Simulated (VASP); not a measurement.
# YPt2 (Fd-3m) in VASP: notebook, part 3 of 3

VASP 6.6.1. Earlier steps stand in the parts before.

## 5. Single point, r2SCAN

This run uses another cell than the first one, of 18.27 Å³/atom.

Contents of POSCAR:

```
YPt2
1.0
    0.0000000000      3.7983065000      3.7983065000
    3.7983065000      0.0000000000      3.7983065000
    3.7983065000      3.7983065000      0.0000000000
Y Pt
2 4
Direct
    0.0000000000      0.0000000000      0.0000000000
    0.2500000000      0.2500000000      0.2500000000
    0.6250000000      0.6250000000      0.6250000000
    0.1250000000      0.6250000000      0.6250000000
    0.6250000000      0.6250000000      0.1250000000
    0.6250000000      0.1250000000      0.6250000000
```

Contents of INCAR.step1:

```
SYSTEM = YPt2
PREC = Accurate ; ENCUT = 520
ISMEAR = -1 ; SIGMA = 0.1
LREAL = .FALSE. ; LASPH = .TRUE.
NELM = 80 ; NBANDS = 40
GGA = PE ; ALGO = Normal
EDIFF = 1E-4 ; LWAVE = .TRUE.
LCHARG = .FALSE.
```

Contents of INCAR.step2:

```
SYSTEM = YPt2
PREC = Accurate ; ENCUT = 520
EDIFF = 1E-6 ; ISMEAR = -1
SIGMA = 0.1 ; LREAL = .FALSE.
LASPH = .TRUE. ; NELM = 80
ALGO = Normal ; ISIF = 2
LWAVE = .FALSE. ; LCHARG = .TRUE.
METAGGA = R2SCAN ; LMIXTAU = .TRUE.
LELF = .TRUE. ; LVHAR = .TRUE.
NBANDS = 40 ; ISTART = 1
```

Contents of KPOINTS:

```
regular mesh
0
G
  8 8 8
  0 0 0
```

On the command line:

```
> cat potpaw_PBE.64/Y_sv/POTCAR potpaw_PBE.64/Pt/POTCAR > POTCAR
> cp INCAR.step1 INCAR
> mpirun -np 1 vasp_std > vasp.out
> cp INCAR.step2 INCAR
> mpirun -np 1 vasp_std > vasp.out
```

Run time: 5.7 min. Hardware: 1 thread of Intel Xeon 6975P-C (Granite Rapids), shared host; peak memory 0.33 GiB.

It converged, with:

| Property | Result |
| --- | --- |
| Free energy | -253.7143 eV |
| Pressure | 4.0 GPa |
| Band gap on the k mesh | zero (bands 31 and 32 overlap by 0.76 eV) |

Levels at points of the mesh, in eV from the Fermi level:
| k point | band 29 | band 30 | band 31 | band 32 | band 33 | band 34 |
| --- | --- | --- | --- | --- | --- | --- |
| (0.00, 0.00, 0.00) | -0.48 | -0.48 | -0.48 | 0.59 | 0.59 | 0.59 |
| (0.50, 0.00, 0.00) | -1.69 | 0.50 | 0.59 | 0.62 | 0.62 | 1.21 |
| (0.50, 0.50, 0.00) | -1.87 | -1.87 | -0.12 | -0.12 | 1.93 | 1.93 |

Caveat: the cell stands under pressure; the PAW data sets were made with another functional, which shifts forces and pressure a little; spin-orbit coupling is left out, which moves the levels of the heavy elements.

## 6. Single point, r2SCAN

POSCAR: that of step 5 with these lines changed.

```diff
@@ -2,5 +2,5 @@
 1.0
-    0.0000000000      3.7983065000      3.7983065000
-    3.7983065000      0.0000000000      3.7983065000
-    3.7983065000      3.7983065000      0.0000000000
+    0.0000000000      3.8239715100      3.8239715100
+    3.8239715100      0.0000000000      3.8239715100
+    3.8239715100      3.8239715100      0.0000000000
 Y Pt
```

Contents of INCAR.step1:

```
SYSTEM = YPt2
PREC = Accurate
ENCUT = 520
ISMEAR = -1
SIGMA = 0.1
LREAL = .FALSE.
LASPH = .TRUE.
NELM = 100
NBANDS = 40
GGA = PE
ALGO = Normal
EDIFF = 1E-4
LWAVE = .TRUE.
LCHARG = .FALSE.
```

Contents of INCAR.step2:

```
SYSTEM = YPt2
PREC = Accurate
ENCUT = 520
EDIFF = 1E-7
ISMEAR = -1
SIGMA = 0.1
LREAL = .FALSE.
LASPH = .TRUE.
NELM = 100
ALGO = Normal
ISIF = 2
LWAVE = .FALSE.
LCHARG = .TRUE.
METAGGA = R2SCAN
LMIXTAU = .TRUE.
LELF = .TRUE.
LVHAR = .TRUE.
NBANDS = 40
ISTART = 1
```

Contents of KPOINTS:

```
Automatic mesh
0
G
  8 8 8
  0 0 0
```

Potentials or basis: VASP PAW PBE potentials, release 64 (Y_sv, Pt).

On the command line:

```
> cat potpaw_PBE.64/Y_sv/POTCAR potpaw_PBE.64/Pt/POTCAR > POTCAR
> cp INCAR.step1 INCAR
> mpirun -np 1 vasp_std > vasp.out
> cp INCAR.step2 INCAR
> mpirun -np 1 vasp_std > vasp.out
```

OUTCAR:

```text
SYSTEM = YPt2
   PREC = Accurate
   ENCUT = 520
   EDIFF = 1E-7
   ISMEAR = -1
   LREAL = .FALSE.
   LASPH = .TRUE.
   NELM = 100
   ISIF = 2
   METAGGA = R2SCAN
   ISTART = 1

 ion  position               nearest neighbor table
   1  0.000  0.000  0.000-   3 3.17   5 3.17   6 3.17   3 3.17   4 3.17   5 3.17   3 3.17   4 3.17
                             6 3.17   4 3.17   5 3.17   6 3.17   2 3.31   2 3.31   2 3.31   2 3.31
   2  0.250  0.250  0.250-   4 3.17   5 3.17   6 3.17   3 3.17   4 3.17   6 3.17   3 3.17   4 3.17
                             5 3.17   3 3.17   5 3.17   6 3.17   1 3.31   1 3.31   1 3.31   1 3.31
   3  0.625  0.625  0.625-   4 2.70   5 2.70   6 2.70   5 2.70   6 2.70   4 2.70   1 3.17   2 3.17
                             1 3.17   2 3.17   1 3.17   2 3.17
   4  0.125  0.625  0.625-   3 2.70   5 2.70   6 2.70   3 2.70   5 2.70   6 2.70   2 3.17   1 3.17
                             1 3.17   2 3.17   2 3.17   1 3.17
   5  0.625  0.625  0.125-   3 2.70   3 2.70   4 2.70   6 2.70   6 2.70   4 2.70   1 3.17   2 3.17
                             1 3.17   2 3.17   1 3.17   2 3.17
   6  0.625  0.125  0.625-   3 2.70   5 2.70   3 2.70   4 2.70   5 2.70   4 2.70   2 3.17   1 3.17
                             2 3.17   2 3.17   1 3.17   1 3.17

  LATTYP: Found a face centered cubic cell.
 ALAT       =     7.6479430200
[... 198 lines left out ...]
  band No.  band energies     occupation
      1     -36.3135      2.00000
      2     -36.1988      2.00000
      3     -15.7844      2.00000
      4     -15.7844      2.00000
      5     -15.7844      2.00000
      6     -15.4676      2.00000
[... 1021 lines left out ...]
     39      12.2867      0.00000
     40      12.9004      0.00000

 [... further k-points ...]

------------------------ aborting loop because EDIFF is reached ----------------------------------------

  FORCE on cell =-STRESS in cart. coord.  units (eV):
  Direction    XX          YY          ZZ          XY          YZ          ZX
  --------------------------------------------------------------------------------------
  -------------------------------------------------------------------------------------
  Total        0.1402111      0.1402111      0.1402111     -0.0000000     -0.0000000      0.0000000
  in kB        2.0087182      2.0087182      2.0087182     -0.0000000     -0.0000000      0.0000000
  external PRESSURE =       2.0087182 kB  Pullay stress =       0.0000000 kB

 VOLUME and BASIS-vectors are now :
 -----------------------------------------------------------------------------
  energy-cutoff  :      520.00
  volume of cell :      111.83
      direct lattice vectors                 reciprocal lattice vectors
     0.000000000  3.823971510  3.823971510    -0.130754112  0.130754112  0.130754112
     3.823971510  0.000000000  3.823971510     0.130754112 -0.130754112  0.130754112
     3.823971510  3.823971510  0.000000000     0.130754112  0.130754112 -0.130754112

 POSITION                                       TOTAL-FORCE (eV/Angst)
 -----------------------------------------------------------------------------------
      0.00000      0.00000      0.00000         0.000000      0.000000      0.000000
      1.91199      1.91199      1.91199        -0.000000     -0.000000     -0.000000
      4.77996      4.77996      4.77996        -0.000000      0.000000      0.000000
      4.77996      2.86798      2.86798        -0.000000      0.000000     -0.000000
      2.86798      2.86798      4.77996        -0.000000      0.000000     -0.000000
      2.86798      4.77996      2.86798        -0.000000      0.000000      0.000000
 -----------------------------------------------------------------------------------
    total drift:                                0.000000      0.000000      0.000000

  FREE ENERGIE OF THE ION-ELECTRON SYSTEM (eV)
  ---------------------------------------------------
  free  energy   TOTEN  =      -253.7438690770 eV

  energy  without entropy=     -253.6360520850  energy(sigma->0) =     -253.68996058
```

OSZICAR.step1:

```text
N       E                     dE             d eps       ncg     rms          rms(c)
DAV:   1     0.370897995826E+03    0.37090E+03   -0.31552E+04  2320   0.153E+03
DAV:   2    -0.251448273792E+02   -0.39604E+03   -0.37411E+03  2560   0.350E+02
DAV:   3    -0.456279526665E+02   -0.20483E+02   -0.19985E+02  3600   0.608E+01
DAV:   4    -0.463806479643E+02   -0.75270E+00   -0.75053E+00  3176   0.101E+01
DAV:   5    -0.463980828800E+02   -0.17435E-01   -0.17434E-01  3240   0.145E+00    0.489E+01
DAV:   6    -0.444762816756E+02    0.19218E+01   -0.50917E+00  2544   0.123E+01    0.240E+01
DAV:   7    -0.441866283920E+02    0.28965E+00   -0.25458E+00  2968   0.682E+00    0.178E+01
DAV:   8    -0.438890831409E+02    0.29755E+00   -0.12372E+00  3016   0.571E+00    0.413E+00
DAV:   9    -0.438789801013E+02    0.10103E-01   -0.11824E-01  2656   0.178E+00    0.194E+00
DAV:  10    -0.438769553115E+02    0.20248E-02   -0.93866E-03  3192   0.365E-01    0.253E-01
DAV:  11    -0.438772022393E+02   -0.24693E-03   -0.14767E-03  2712   0.210E-01    0.423E-01
DAV:  12    -0.438770639880E+02    0.13825E-03   -0.28283E-04  2248   0.882E-02    0.166E-02
DAV:  13    -0.438770671631E+02   -0.31750E-05   -0.29929E-05  1464   0.242E-02
   1 F= -.43877067E+02 E0= -.43817896E+02  d E =-.118342E+00
```

Run time: 7 min. Hardware: 1 thread of Intel Xeon 6975P-C (Granite Rapids), shared host; peak memory 0.34 GiB.

What came out:

```
Free energy            : -253.7439 eV
Pressure               : 0.2 GPa
Band gap on the k mesh : zero (bands 31 and 32 overlap by 0.71 eV)
```

Caveat: the PAW data sets were made with another functional, which shifts forces and pressure a little; spin-orbit coupling is left out, which moves the levels of the heavy elements.

## 7. Overview

| cell | k mesh | gap on the mesh (eV) | pressure (GPa) |
| --- | --- | --- | --- |
| a = 5.408 Å, angles 60.0°, 6 atoms | 7 × 7 × 7 | none | 0.2 |
| a = 5.298 Å, angles 60.0°, 6 atoms | 8 × 8 × 8 | none | 13.1 |
| a = 5.335 Å, angles 60.0°, 6 atoms | 8 × 8 × 8 | none | 8.3 |
| a = 5.372 Å, angles 60.0°, 6 atoms | 8 × 8 × 8 | none | 4.0 |
| a = 5.408 Å, angles 60.0°, 6 atoms | 8 × 8 × 8 | none | 0.2 |

Alike in all rows: task single point; level r2SCAN; potentials or basis VASP PAW PBE potentials, release 64 (Y_sv, Pt); no spin polarisation; cutoff (eV) 520; smearing fermi-dirac 0.1 eV.

Caveats: the PAW data sets were made with another functional, which shifts forces and pressure a little; spin-orbit coupling is left out, which moves the levels of the heavy elements; the cell stands under pressure (at least some runs).

Total energies depend on the potentials used, so only differences within one code and one set of settings carry meaning.
